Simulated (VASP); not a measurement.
# TiPd (Pm-3m) in VASP: a series of runs, part 2 of 2

VASP 6.6.1.

**4. Relaxation of cell and atoms, PBEsol, target pressure 45 GPa, at which the enthalpy is minimised**

INCAR

```
PREC = Accurate
ENCUT = 600
EDIFF = 1E-6
ISMEAR = -1
SIGMA = 0.05
LREAL = False
LASPH = True
NELM = 60
ALGO = Normal
ISIF = 3
LWAVE = False
LCHARG = False
GGA = PS
IBRION = 2
NSW = 80
EDIFFG = -0.01
PSTRESS = 450.0
```

KPOINTS

```
regular mesh
0
Gamma
  6 6 6
```

POSCAR

```
TiPd
1.0
    3.1800000000      0.0000000000      0.0000000000
    0.0000000000      3.1800000000      0.0000000000
    0.0000000000      0.0000000000      3.1800000000
Ti Pd
1 1
Direct
    0.5000000000      0.5000000000      0.5000000000
    0.0000000000      0.0000000000      0.0000000000
```

Potentials or basis: VASP PAW PBE potentials, release 64 (Ti_sv, Pd).

The run is started by

```sh
$ cat potpaw_PBE.64/Ti_sv/POTCAR potpaw_PBE.64/Pd/POTCAR > POTCAR
$ mpirun -np 1 vasp_std > vasp.out
```

OUTCAR:

```text
PREC = Accurate
   ENCUT = 600
   EDIFF = 1E-6
   ISMEAR = -1
   LREAL = False
   LASPH = True
   NELM = 60
   ISIF = 3
   GGA = PS
   IBRION = 2
   NSW = 80
   EDIFFG = -0.01
   PSTRESS = 450.0

 ion  position               nearest neighbor table
   1  0.500  0.500  0.500-   2 2.75   2 2.75   2 2.75   2 2.75   2 2.75   2 2.75   2 2.75   2 2.75

   2  0.000  0.000  0.000-   1 2.75   1 2.75   1 2.75   1 2.75   1 2.75   1 2.75   1 2.75   1 2.75

  LATTYP: Found a simple cubic cell.
 ALAT       =     3.1800000000

  Lattice vectors:

 A1 = (   3.1800000000,   0.0000000000,   0.0000000000)
 A2 = (   0.0000000000,   3.1800000000,   0.0000000000)
 A3 = (   0.0000000000,   0.0000000000,   3.1800000000)

Analysis of symmetry for initial positions (statically):
=====================================================================
 Subroutine PRICEL returns:
 Original cell was already a primitive cell.

 Routine SETGRP: Setting up the symmetry group for a
 simple cubic supercell.

 Subroutine GETGRP returns: Found 48 space group operations
 (whereof 48 operations were pure point group operations)
 out of a pool of 48 trial point group operations.

The static configuration has the point symmetry O_h .

Analysis of symmetry for dynamics (positions and initial velocities):
=====================================================================
 Subroutine PRICEL returns:
 Original cell was already a primitive cell.

 Routine SETGRP: Setting up the symmetry group for a
 simple cubic supercell.

 Subroutine GETGRP returns: Found 48 space group operations
 (whereof 48 operations were pure point group operations)
 out of a pool of 48 trial point group operations.

The dynamic configuration has the point symmetry O_h .

 Subroutine INISYM returns: Found 48 space group operations
 (whereof 48 operations are pure point group operations),
 and found     1 'primitive' translations

----------------------------------------------------------------------------------------

                                     Primitive cell

[... 107 lines left out ...]
  Fermi-wavevector in a.u.,A,eV,Ry     =   1.442520  2.725968 28.311885  2.080865
  Thomas-Fermi vector in A             =   2.561031
   LORBIT       =      0    0 simple, 1 ext, 2 COOP (PROOUT), +10 PAW based schemes
   GGA     = PS    functional components
   LHFCALC =     F    Hartree Fock is set to
   AEXX    =    0.0000 exact exchange contribution
   IVDW    =     0    specifies the selected vdW correction
   LEPSILON=     F    determine dielectric tensor
   LRPA    =     F    only Hartree local field effects (RPA)
 conjugate gradient relaxation of ions
 non-spin polarized calculation
  energy-cutoff  :      600.00
  volume of cell :       32.16
 maximum number of plane-waves:      1108
 NGX is ok and might be reduce to    28
   NGX = 13   NGY = 13   NGZ = 13

--------------------------------------- Ionic step        1  -------------------------------------------

 number of electron      21.9999999 magnetization

 Free energy of the ion-electron system (eV)
  ---------------------------------------------------
  ext. energy  EPLUGINS =         0.00000000
  ---------------------------------------------------
  free energy    TOTEN  =       -15.23620725 eV

  energy without entropy =      -15.20101521  energy(sigma->0) =      -15.21861123

 E-fermi :   9.5592     XC(G=0): -12.4446

 val. band max:        9.5563158566   @ k =   0.3333   0.1667   0.0000
 cond. band min:       9.5594312633   @ k =   0.3333   0.3333   0.1667
 fundamental gap:      0.0031154068
 Fermi energy:         9.5592179418

 k-point     1 :       0.0000    0.0000    0.0000
  band No.  band energies     occupation
      1     -47.7771      2.00000
      2     -24.0291      2.00000
      3     -24.0291      2.00000
      4     -24.0291      2.00000
      5       2.1673      2.00000
      6       4.3898      2.00000
      7       4.3898      2.00000
      8       6.4760      2.00000
      9       6.4760      2.00000
     10       6.4760      2.00000
     11       9.9581      0.00069
     12       9.9581      0.00069
     13      11.6400      0.00000
     14      11.6400      0.00000
[... 450 lines left out ...]
  energy  without entropy=      -14.9871508520  energy(sigma->0) =      -15.00243181

  enthalpy is  TOTEN    =        -7.3791346943 eV   P V=        7.6385780697

[... ionic steps 4 to 14 ...]

--------------------------------------- Ionic step       15  -------------------------------------------

 number of electron      22.0000000 magnetization

------------------------ aborting loop because EDIFF is reached ----------------------------------------
[... 71 lines left out ...]
--------------------------------------- Ionic step       17  -------------------------------------------

 number of electron      22.0000000 magnetization

 Free energy of the ion-electron system (eV)
  ---------------------------------------------------
  ext. energy  EPLUGINS =         0.00000000
  ---------------------------------------------------
  free energy    TOTEN  =       -14.67598499 eV

  energy without entropy =      -14.64631923  energy(sigma->0) =      -14.66115211

 E-fermi :  13.0616     XC(G=0): -13.7402

 val. band max:       13.0484755410   @ k =   0.3333   0.3333   0.0000
 cond. band min:      13.0923889592   @ k =   0.3333   0.3333   0.1667
 fundamental gap:      0.0439134182
 Fermi energy:        13.0616169641

 k-point     1 :       0.0000    0.0000    0.0000
  band No.  band energies     occupation
      1     -43.9298      2.00000
      2     -20.1527      2.00000
      3     -20.1527      2.00000
      4     -20.1527      2.00000
      5       4.4381      2.00000
      6       6.0838      2.00000
      7       6.0838      2.00000
      8       9.1107      2.00000
      9       9.1107      2.00000
     10       9.1107      2.00000
     11      13.5714      0.00007
     12      13.5714      0.00007
     13      15.8913      0.00000
     14      15.8913      0.00000
[... 374 lines left out ...]
  energy  without entropy=      -14.6463192321  energy(sigma->0) =      -14.66115211

  enthalpy is  TOTEN    =        -7.4729146040 eV   P V=        7.2030703873

 reached required accuracy - stopping structural energy minimisation
```

OSZICAR:

```text
N       E                     dE             d eps       ncg     rms          rms(c)
DAV:   1     0.208995978982E+03    0.20900E+03   -0.12713E+04   600   0.187E+03
DAV:   2    -0.272561579904E+01   -0.21172E+03   -0.20807E+03   670   0.457E+02
DAV:   3    -0.167527265305E+02   -0.14027E+02   -0.13842E+02  1015   0.106E+02
DAV:   4    -0.175600597249E+02   -0.80733E+00   -0.80493E+00   712   0.187E+01
[... 139 lines left out ...]
DAV:   1    -0.146760210324E+02   -0.27220E-02   -0.84952E-04   642   0.388E-01    0.511E-02
DAV:   2    -0.146759877502E+02    0.33282E-04   -0.13260E-04   635   0.133E-01    0.168E-02
DAV:   3    -0.146759859303E+02    0.18199E-05   -0.40148E-05   781   0.659E-02    0.908E-03
DAV:   4    -0.146759848292E+02    0.11011E-05   -0.71270E-06   698   0.285E-02    0.367E-03
DAV:   5    -0.146759849913E+02   -0.16210E-06   -0.43870E-07   316   0.614E-03
  17 F= -.74729146E+01 E0= -.74580817E+01  d E =-.203024E-03
```

It took 2.7 min on 1 thread of Intel Xeon Platinum 8259CL at 2.50GHz (Skylake/Cascade Lake), shared host; peak memory 0.18 GiB.

What came out:

```
Free energy                                                : -14.6760 eV
Relaxed volume                                             : 12.82 Å³/atom
Relaxed cell                                               : a = 2.949 Å, b = 2.949 Å, c = 2.949 Å, α = 90.00°, β = 90.00°, γ = 90.00°
Space group after relaxing (to 0.1 Å)                      : Pm-3m (No. 221)
Energy change on relaxing (the run minimises the enthalpy) : +280.1 meV/atom
Ionic steps                                                : 17
Pressure after relaxing                                    : 45.1 GPa
Band gap on the k mesh                                     : zero (bands 11 and 12 overlap by 2.93 eV)
```

Step by step:
| step | energy change (eV) | largest force (eV/Å) | pressure (GPa) | volume (Å³) |
| --- | --- | --- | --- | --- |
| 1 | 0.0000 | 0.0000 | -7.39 | 32.16 |
| 2 | 21.3558 | 0.0000 | 802.75 | 13.37 |
| 3 | 0.2185 | 0.0000 | 26.47 | 27.20 |
| 4 | 0.3739 | 0.0000 | 35.45 | 26.39 |
| 5 | 0.5680 | 0.0000 | 45.37 | 25.62 |
| 6 | 0.5343 | 0.0000 | 43.80 | 25.74 |
| 7 | 0.5358 | 0.0000 | 43.82 | 25.73 |
| 8 | 0.5405 | 0.0000 | 44.05 | 25.72 |
| 9 | 0.5406 | 0.0000 | 44.06 | 25.72 |
| 10 | 0.5407 | 0.0000 | 44.06 | 25.72 |
| 11 | 0.5411 | 0.0000 | 44.07 | 25.71 |
| 12 | 0.5418 | 0.0000 | 44.09 | 25.71 |
| 13 | 0.5432 | 0.0000 | 44.16 | 25.71 |
| 14 | 0.5460 | 0.0000 | 44.28 | 25.70 |
| 15 | 0.5516 | 0.0000 | 44.59 | 25.68 |
| 16 | 0.5629 | 0.0000 | 45.13 | 25.64 |
| 17 | 0.5602 | 0.0000 | 45.08 | 25.65 |

Final structure:
```yaml
crystal:
  lattice:
    - [2.94898, 0.00000, 0.00000]
    - [0.00000, 2.94898, 0.00000]
    - [0.00000, 0.00000, 2.94898]
  atoms:
    - { symbol: Ti, position: [0.50000, 0.50000, 0.50000] }
    - { symbol: Pd, position: [0.00000, 0.00000, 0.00000] }
```

Caveat: the cell is relaxed towards a set pressure, so the run minimises the enthalpy, not the energy; the volume moved by over 15 % at a fixed basis, so the end points are rough; the PAW data sets were made with another functional, which shifts forces and pressure a little.

**5. The runs side by side**

```csv
cell,gap on the mesh (eV),pressure (GPa)
relaxed to 15 GPa,none,15.0
relaxed to 30 GPa,none,30.1
relaxed to 45 GPa,none,45.1
```

Alike in all rows: task relaxation of cell and atoms; level PBEsol; potentials or basis VASP PAW PBE potentials, release 64 (Ti_sv, Pd); no spin polarisation; k mesh 6 × 6 × 6; cutoff (eV) 600; smearing fermi-dirac 0.05 eV.

Caveats: the cell is relaxed towards a set pressure, so the run minimises the enthalpy, not the energy; the PAW data sets were made with another functional, which shifts forces and pressure a little; the volume moved by over 15 % at a fixed basis, so the end points are rough (at least some runs).

Absolute energies hang on the potentials; compare differences alone.
